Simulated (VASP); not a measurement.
# Gap, carriers and strain in Ca2Ge, part 4 of 9

Wanted: where the band edges of Ca2Ge lie, how heavy the carriers are and how strain moves the gap. The start is a computed cell from the Materials Project.

VASP 6.6.1, plane waves and PAW; the level of theory is named at each step.

So far, least gap on mesh and path (eV): step 3 (bands on a dense mesh, LDA) 0.545; step 5 (bands with spin-orbit coupling, LDA, spin-orbit coupling) 0.512.

### 7. Dielectric tensor, Born charges and zone-centre modes

This step: LDA; plane waves and PAW (Ca_sv, Ge_d) (VASP 6.6.1).

Perturbation theory gives the screening, the Born charges and the zone-centre modes; it wants a tight threshold.

Input file INCAR:

```
SYSTEM = Ca2Ge
PREC = Accurate
ENCUT = 410
EDIFF = 1E-08
NELM = 100
ISMEAR = 0
SIGMA = 0.02
LREAL = .FALSE.
ALGO = Normal
GGA = CA
NBANDS = 23
LORBIT = 11
LWAVE = .FALSE.
LCHARG = .FALSE.
KPAR = 4
IBRION = 8
LEPSILON = .TRUE.
```

Input file POSCAR:

```
Ca2Ge
1.0
    0.0000000000      3.5937050000      3.5937050000
    3.5937050000      0.0000000000      3.5937050000
    3.5937050000      3.5937050000      0.0000000000
Ca Ge
2 1
Direct
    0.7500000000      0.7500000000      0.7500000000
    0.2500000000      0.2500000000      0.2500000000
    0.0000000000      0.0000000000      0.0000000000
```

Input file KPOINTS:

```
Automatic mesh
0
Gamma
10 10 10
0 0 0
```

PAW data sets: Ca_sv and Ge_d (LDA family, release 64).

Run with:

```console
mpirun -np 4 vasp_std
```

Output:

```text
[... set-up lines as in an earlier step ...]
 entering main loop
       N       E                     dE             d eps       ncg     rms          rms(c)
DAV:   1     0.294026261661E+03    0.29403E+03   -0.15600E+04  2387   0.203E+03
DAV:   2     0.213133732855E+02   -0.27271E+03   -0.26704E+03  2218   0.571E+02
DAV:   3    -0.796814354463E+01   -0.29282E+02   -0.29129E+02  2688   0.138E+02
DAV:   4    -0.121684986104E+02   -0.42004E+01   -0.41876E+01  4281   0.374E+01
DAV:   5    -0.122415321185E+02   -0.73034E-01   -0.73020E-01  2702   0.507E+00    0.563E+00
DAV:   6    -0.116434433535E+02    0.59809E+00   -0.12458E+00  3024   0.494E+00    0.297E+00
DAV:   7    -0.115338151412E+02    0.10963E+00   -0.42280E-01  3054   0.351E+00    0.786E-01
DAV:   8    -0.115293342768E+02    0.44809E-02   -0.59771E-02  2946   0.289E+00    0.147E-01
DAV:   9    -0.115289428903E+02    0.39139E-03   -0.10876E-02  2910   0.108E+00    0.118E-01
DAV:  10    -0.115288506158E+02    0.92274E-04   -0.24428E-03  3135   0.283E-01    0.300E-02
DAV:  11    -0.115288288169E+02    0.21799E-04   -0.14992E-04  3121   0.633E-02    0.146E-02
DAV:  12    -0.115288189005E+02    0.99163E-05   -0.49464E-05  3343   0.309E-02    0.284E-03
DAV:  13    -0.115288190913E+02   -0.19071E-06   -0.43503E-06  3323   0.168E-02    0.140E-03
DAV:  14    -0.115288190569E+02    0.34393E-07   -0.54662E-07  3305   0.473E-03    0.145E-03
DAV:  15    -0.115288190619E+02   -0.49949E-08   -0.54526E-08  3073   0.161E-03
   1 F= -.11528819E+02 E0= -.11528819E+02  d E =-.527004E-22
 Linear response reoptimize wavefunctions to high precision
DAV:   1    -0.115288190599E+02    0.19099E-08   -0.49987E-09  2390   0.574E-04
DAV:   2    -0.115288190600E+02   -0.94587E-10   -0.28274E-10  2040   0.128E-04
 Linear response G [H, r] |phi>, progress :
  Direction:   1
       N       E                     dE             d eps       ncg     rms
RMM:   1    -0.724329164940E+02   -0.72433E+02    0.36492E+03  2810   0.766E+02
RMM:   2    -0.926572907639E+02   -0.20224E+02   -0.10371E+02  4002   0.458E+01
RMM:   3    -0.956947107490E+02   -0.30374E+01   -0.37690E+01  4809   0.144E+01
RMM:   4    -0.960803311222E+02   -0.38562E+00   -0.61773E+00  5607   0.576E+00
RMM:   5    -0.961571987443E+02   -0.76868E-01   -0.17742E+00  5718   0.283E+00
RMM:   6    -0.962130232655E+02   -0.55825E-01   -0.63997E-01  5932   0.169E+00
RMM:   7    -0.962398906183E+02   -0.26867E-01   -0.32049E-01  5991   0.111E+00
RMM:   8    -0.962542821470E+02   -0.14392E-01   -0.15689E-01  5927   0.772E-01
RMM:   9    -0.962607594105E+02   -0.64773E-02   -0.95143E-02  5893   0.574E-01
RMM:  10    -0.962641322394E+02   -0.33728E-02   -0.14684E-02  5891   0.455E-01
RMM:  11    -0.962664046492E+02   -0.22724E-02   -0.12892E-02  5850   0.365E-01
RMM:  12    -0.962678813886E+02   -0.14767E-02   -0.32051E-03  5791   0.301E-01
RMM:  13    -0.962689292761E+02   -0.10479E-02   -0.18590E-03  5783   0.250E-01
RMM:  14    -0.962696463953E+02   -0.71712E-03    0.33911E-03  5721   0.209E-01
RMM:  15    -0.962700700325E+02   -0.42364E-03    0.30810E-03  5706   0.177E-01
RMM:  16    -0.962704208597E+02   -0.35083E-03    0.55534E-03  5696   0.151E-01
RMM:  17    -0.962706300628E+02   -0.20920E-03    0.71320E-03  5674   0.128E-01
RMM:  18    -0.962708225614E+02   -0.19250E-03    0.57295E-03  5655   0.110E-01
RMM:  19    -0.962709652384E+02   -0.14268E-03    0.48720E-03  5655   0.955E-02
RMM:  20    -0.962711009830E+02   -0.13574E-03    0.40271E-03  5661   0.833E-02
RMM:  21    -0.962712005135E+02   -0.99531E-04    0.29448E-03  5676   0.729E-02
RMM:  22    -0.962712882146E+02   -0.87701E-04    0.25297E-03  5675   0.642E-02
RMM:  23    -0.962713575966E+02   -0.69382E-04    0.14787E-03  5676   0.568E-02
RMM:  24    -0.962714128094E+02   -0.55213E-04    0.13124E-03  5663   0.506E-02
RMM:  25    -0.962714546912E+02   -0.41882E-04    0.67267E-04  5683   0.452E-02
RMM:  26    -0.962714907213E+02   -0.36030E-04    0.72255E-04  5670   0.405E-02
RMM:  27    -0.962715136554E+02   -0.22934E-04    0.29918E-04  5669   0.365E-02
RMM:  28    -0.962715401741E+02   -0.26519E-04    0.34648E-04  5680   0.330E-02
RMM:  29    -0.962715546090E+02   -0.14435E-04    0.63195E-05  5691   0.300E-02
RMM:  30    -0.962715735284E+02   -0.18919E-04    0.19574E-04  5681   0.274E-02
[...]
RMM:  35    -0.962716076112E+02   -0.17957E-05   -0.32868E-05  5714   0.185E-02
RMM:  36    -0.962716127934E+02   -0.51822E-05    0.16505E-04  5706   0.172E-02
RMM:  37    -0.962716155333E+02   -0.27399E-05   -0.18111E-05  5716   0.162E-02
RMM:  38    -0.962716203180E+02   -0.47846E-05    0.10197E-04  5726   0.153E-02
RMM:  39    -0.962716205428E+02   -0.22481E-06   -0.32870E-05  5727   0.145E-02
RMM:  40    -0.962716238749E+02   -0.33321E-05    0.61964E-05  5737   0.138E-02
RMM:  41    -0.962716241055E+02   -0.23061E-06   -0.50280E-05  5737   0.132E-02
RMM:  42    -0.962716251435E+02   -0.10380E-05    0.74363E-05  5747   0.127E-02
RMM:  43    -0.962716273194E+02   -0.21759E-05   -0.85042E-05  5748   0.122E-02
RMM:  44    -0.962716273970E+02   -0.77602E-07    0.80517E-06  5758   0.118E-02
RMM:  45    -0.962716278486E+02   -0.45158E-06   -0.10583E-04  5754   0.115E-02
RMM:  46    -0.962716281965E+02   -0.34787E-06   -0.34234E-05  5765   0.112E-02
 Linear response G [H, r] |phi>, progress :
  Direction:   2
       N       E                     dE             d eps       ncg     rms
RMM:   1    -0.717843334287E+02   -0.71784E+02    0.35930E+03  2762   0.763E+02
RMM:   2    -0.908513441524E+02   -0.19067E+02   -0.94311E+01  4017   0.444E+01
RMM:   3    -0.934266568263E+02   -0.25753E+01   -0.31271E+01  4821   0.138E+01
RMM:   4    -0.939650760088E+02   -0.53842E+00   -0.57580E+00  5555   0.558E+00
RMM:   5    -0.940847397818E+02   -0.11966E+00   -0.19004E+00  5675   0.288E+00
RMM:   6    -0.941467209899E+02   -0.61981E-01   -0.71709E-01  5879   0.180E+00
RMM:   7    -0.941768606726E+02   -0.30140E-01   -0.36194E-01  5910   0.121E+00
RMM:   8    -0.941924036648E+02   -0.15543E-01   -0.19374E-01  5890   0.852E-01
RMM:   9    -0.942009492972E+02   -0.85456E-02   -0.14602E-01  5829   0.632E-01
RMM:  10    -0.942047900119E+02   -0.38407E-02   -0.10022E-01  5814   0.499E-01
RMM:  11    -0.942076191796E+02   -0.28292E-02   -0.71417E-02  5787   0.397E-01
RMM:  12    -0.942094407953E+02   -0.18216E-02   -0.55364E-02  5703   0.320E-01
RMM:  13    -0.942106097310E+02   -0.11689E-02   -0.41417E-02  5684   0.266E-01
RMM:  14    -0.942114871796E+02   -0.87745E-03   -0.32988E-02  5636   0.223E-01
RMM:  15    -0.942121111365E+02   -0.62396E-03   -0.25772E-02  5636   0.188E-01
RMM:  16    -0.942125495974E+02   -0.43846E-03   -0.20436E-02  5592   0.160E-01
[...]
RMM:  13    -0.334592910464E+01   -0.10394E-04   -0.11467E-03 11943   0.274E-02    0.950E-03
 change of polarisation eV/A/(eV/A) component  1 :     6.116     2.097     0.552
 dielectric tensor                  component  1 :    12.922     4.088     1.076
 Linear response to external field, progress :
  Direction:   2
       N       E                     dE             d eps       ncg     rms          rms(c)
RMM:   1    -0.362467245870E+00   -0.36247E+00    0.12054E+01  5610   0.226E+01
RMM:   2    -0.355746510502E+01   -0.31950E+01   -0.99094E-01 10376   0.253E+00    0.239E+00
RMM:   3    -0.319529067079E+01    0.36217E+00   -0.47716E-01  8897   0.339E+00    0.122E+00
RMM:   4    -0.326124882622E+01   -0.65958E-01   -0.40694E-01  9627   0.292E+00    0.344E-01
RMM:   5    -0.332591514165E+01   -0.64666E-01   -0.54209E-02 11012   0.111E+00    0.723E-02
RMM:   6    -0.333874887347E+01   -0.12834E-01   -0.26726E-02 11369   0.421E-01    0.560E-02
RMM:   7    -0.334288800408E+01   -0.41391E-02   -0.86618E-04 11165   0.261E-01    0.358E-02
RMM:   8    -0.334554843791E+01   -0.26604E-02   -0.48936E-03 11440   0.193E-01    0.967E-03
RMM:   9    -0.334545516765E+01    0.93270E-04   -0.19788E-04 12217   0.101E-01    0.592E-03
RMM:  10    -0.334579536773E+01   -0.34020E-03   -0.13105E-03 12829   0.649E-02    0.814E-03
RMM:  11    -0.334580938567E+01   -0.14018E-04   -0.14583E-03 12547   0.437E-02    0.918E-03
RMM:  12    -0.334607648298E+01   -0.26710E-03   -0.10151E-03 10739   0.372E-02    0.804E-03
RMM:  13    -0.334612756832E+01   -0.51085E-04   -0.11959E-03  9677   0.370E-02    0.129E-02
RMM:  14    -0.334593076011E+01    0.19681E-03   -0.87063E-04  9900   0.729E-02    0.238E-02
RMM:  15    -0.334602413747E+01   -0.93377E-04   -0.76630E-04 10739   0.302E-02    0.290E-02
RMM:  16    -0.334607879104E+01   -0.54654E-04   -0.46306E-04 10583   0.225E-02    0.244E-02
RMM:  17    -0.334645021736E+01   -0.37143E-03   -0.32551E-04 10257   0.364E-02    0.972E-03
RMM:  18    -0.334645549925E+01   -0.52819E-05   -0.25370E-04 10743   0.160E-02    0.889E-03
RMM:  19    -0.334645180313E+01    0.36961E-05   -0.29186E-04 10853   0.108E-02    0.898E-03
RMM:  20    -0.334648264753E+01   -0.30844E-04   -0.18537E-04 10699   0.899E-03    0.879E-03
 change of polarisation eV/A/(eV/A) component  2 :     2.180     6.116     0.418
 dielectric tensor                  component  2 :     4.249    12.923     0.814
 Linear response to external field, progress :
  Direction:   3
       N       E                     dE             d eps       ncg     rms          rms(c)
RMM:   1    -0.362484831443E+00   -0.36248E+00    0.12054E+01  5608   0.226E+01
RMM:   2    -0.355751103768E+01   -0.31950E+01   -0.99066E-01 10374   0.253E+00    0.239E+00
RMM:   3    -0.319529222167E+01    0.36222E+00   -0.47718E-01  8895   0.339E+00    0.122E+00
RMM:   4    -0.326125292055E+01   -0.65961E-01   -0.40701E-01  9627   0.292E+00    0.344E-01
RMM:   5    -0.332592155626E+01   -0.64669E-01   -0.54245E-02 11009   0.111E+00    0.723E-02
RMM:   6    -0.333874625461E+01   -0.12825E-01   -0.26732E-02 11369   0.421E-01    0.560E-02
RMM:   7    -0.334288660197E+01   -0.41403E-02   -0.86624E-04 11164   0.261E-01    0.358E-02
RMM:   8    -0.334554769472E+01   -0.26611E-02   -0.48799E-03 11439   0.194E-01    0.969E-03
RMM:   9    -0.334545295153E+01    0.94743E-04   -0.36536E-04 12216   0.101E-01    0.590E-03
RMM:  10    -0.334580020156E+01   -0.34725E-03   -0.13223E-03 12829   0.649E-02    0.813E-03
RMM:  11    -0.334581667433E+01   -0.16473E-04   -0.17285E-03 12551   0.436E-02    0.917E-03
RMM:  12    -0.334606062152E+01   -0.24395E-03   -0.12807E-03 10892   0.366E-02    0.808E-03
RMM:  13    -0.334609225560E+01   -0.31634E-04   -0.13209E-03  9756   0.352E-02    0.118E-02
RMM:  14    -0.334591539183E+01    0.17686E-03   -0.10383E-03  9952   0.740E-02    0.263E-02
RMM:  15    -0.334602334973E+01   -0.10796E-03   -0.10678E-03 10908   0.290E-02    0.303E-02
RMM:  16    -0.334608692426E+01   -0.63575E-04   -0.55922E-04 10464   0.228E-02    0.253E-02
RMM:  17    -0.334642267804E+01   -0.33575E-03   -0.51251E-04 10281   0.379E-02    0.100E-02
RMM:  18    -0.334642874590E+01   -0.60679E-05   -0.37875E-04 10628   0.160E-02    0.960E-03
RMM:  19    -0.334642659252E+01    0.21534E-05   -0.37456E-04 10992   0.108E-02    0.955E-03
RMM:  20    -0.334647252505E+01   -0.45933E-04   -0.23576E-04 10101   0.958E-03    0.879E-03
 change of polarisation eV/A/(eV/A) component  3 :     0.555     2.006     6.116
 dielectric tensor                  component  3 :     1.082     3.910    12.923
 Linear response DOF=           2
 Linear response progress:
  Degree of freedom:   1/  2
       N       E                     dE             d eps       ncg     rms          rms(c)
RMM:   1    -0.452251274489E+00   -0.45225E+00    0.22725E+00  9088   0.106E+01
RMM:   2    -0.406547501688E+00    0.45704E-01   -0.14626E-01 15393   0.222E+00    0.162E-01
RMM:   3    -0.408043276563E+00   -0.14958E-02   -0.24003E-02 17655   0.640E-01    0.129E-01
RMM:   4    -0.408856168465E+00   -0.81289E-03   -0.53779E-03 19125   0.252E-01    0.844E-02
RMM:   5    -0.408559393857E+00    0.29677E-03   -0.64761E-04 18475   0.120E-01    0.141E-02
RMM:   6    -0.408596452988E+00   -0.37059E-04   -0.29501E-04 19679   0.532E-02    0.432E-03
RMM:   7    -0.408562473921E+00    0.33979E-04   -0.10652E-04 20122   0.265E-02    0.156E-03
RMM:   8    -0.408567795794E+00   -0.53219E-05   -0.62758E-05 20574   0.158E-02    0.653E-04
RMM:   9    -0.408568410696E+00   -0.61490E-06   -0.35525E-05 21021   0.102E-02    0.526E-04
RMM:  10    -0.408570776580E+00   -0.23659E-05   -0.23689E-05 19584   0.747E-03    0.981E-04
RMM:  11    -0.408564598939E+00    0.61776E-05   -0.15432E-05 18357   0.621E-03    0.546E-04
RMM:  12    -0.408567148263E+00   -0.25493E-05   -0.11317E-05 20465   0.455E-03    0.298E-04
RMM:  13    -0.408567442591E+00   -0.29433E-06   -0.86476E-06 21514   0.354E-03    0.363E-04
RMM:  14    -0.408567806650E+00   -0.36406E-06   -0.70923E-06 19894   0.289E-03    0.371E-04
RMM:  15    -0.408568016699E+00   -0.21005E-06   -0.59682E-06 20657   0.243E-03    0.398E-04
RMM:  16    -0.408568212968E+00   -0.19627E-06   -0.49861E-06 19013   0.211E-03    0.398E-04
 first order change of Fermi-energy  -0.11639E+00
 force on displaced ion       1 direction 1 :  -3.214   0.000   0.000
 Born effective charge ion    1 direction 1 :   1.818   0.000   0.000
 Linear response progress:
  Degree of freedom:   2/  2
       N       E                     dE             d eps       ncg     rms          rms(c)
RMM:   1    -0.195258211387E+00   -0.19526E+00    0.91065E+00  6713   0.410E+01
RMM:   2    -0.201134469065E+00   -0.58763E-02   -0.12869E-02  8406   0.607E-01    0.640E-02
RMM:   3    -0.201226669361E+00   -0.92200E-04   -0.10272E-03  9402   0.177E-01    0.378E-02
RMM:   4    -0.201542616341E+00   -0.31595E-03   -0.30627E-04  9268   0.897E-02    0.707E-03
RMM:   5    -0.201481431225E+00    0.61185E-04   -0.62156E-05 10281   0.316E-02    0.361E-03
RMM:   6    -0.201488919615E+00   -0.74884E-05   -0.18382E-05 11070   0.142E-02    0.118E-03
RMM:   7    -0.201482026377E+00    0.68932E-05   -0.48059E-06 11311   0.686E-03    0.267E-04
RMM:   8    -0.201484680281E+00   -0.26539E-05   -0.14736E-06 12259   0.348E-03    0.139E-04
RMM:   9    -0.201483991300E+00    0.68898E-06   -0.77766E-08 12438   0.181E-03    0.687E-05
RMM:  10    -0.201485041981E+00   -0.10507E-05   -0.44885E-07 12028   0.106E-03    0.475E-05
RMM:  11    -0.201484680544E+00    0.36144E-06    0.40733E-07 12541   0.638E-04    0.183E-05
RMM:  12    -0.201484656998E+00    0.23546E-07   -0.46431E-07 12331   0.406E-04    0.868E-06
RMM:  13    -0.201484603332E+00    0.53665E-07    0.25327E-07 12765   0.276E-04    0.559E-06
RMM:  14    -0.201484559500E+00    0.43833E-07   -0.18744E-07 11977   0.208E-04    0.884E-07
RMM:  15    -0.201484562229E+00   -0.27289E-08    0.72054E-08 12299   0.169E-04    0.204E-06
 first order change of Fermi-energy   0.56536E-03
 force on displaced ion       3 direction 1 :  -3.040   0.000   0.000
 Born effective charge ion    3 direction 1 :  -3.632   0.000   0.000
 Born effective charges drift removed
 Linear response finished
```

Elapsed: 34 min, on 4 MPI ranks of AMD EPYC 7R43, shared host; peak memory 2.6 GiB; 2.2 h of CPU time.

[end of part 4 of 9]

[Lines on the potential files, build, host, timing and source positions are cut from VASP's logs without a mark.]

[Logs are printed without paths, hosts, clocks, repeated set-up lines and the standing remarks that a program may print on its own settings, such as how far it seeks lower states.]

[Hosts, paths, dates, database ids (printed as entryN), source tags and the programs' standing remarks are cut or masked in the printed files.]

[In band tables of VASP the shares of atoms and orbitals are scaled to a sum of 1 inside the atoms' spheres.]
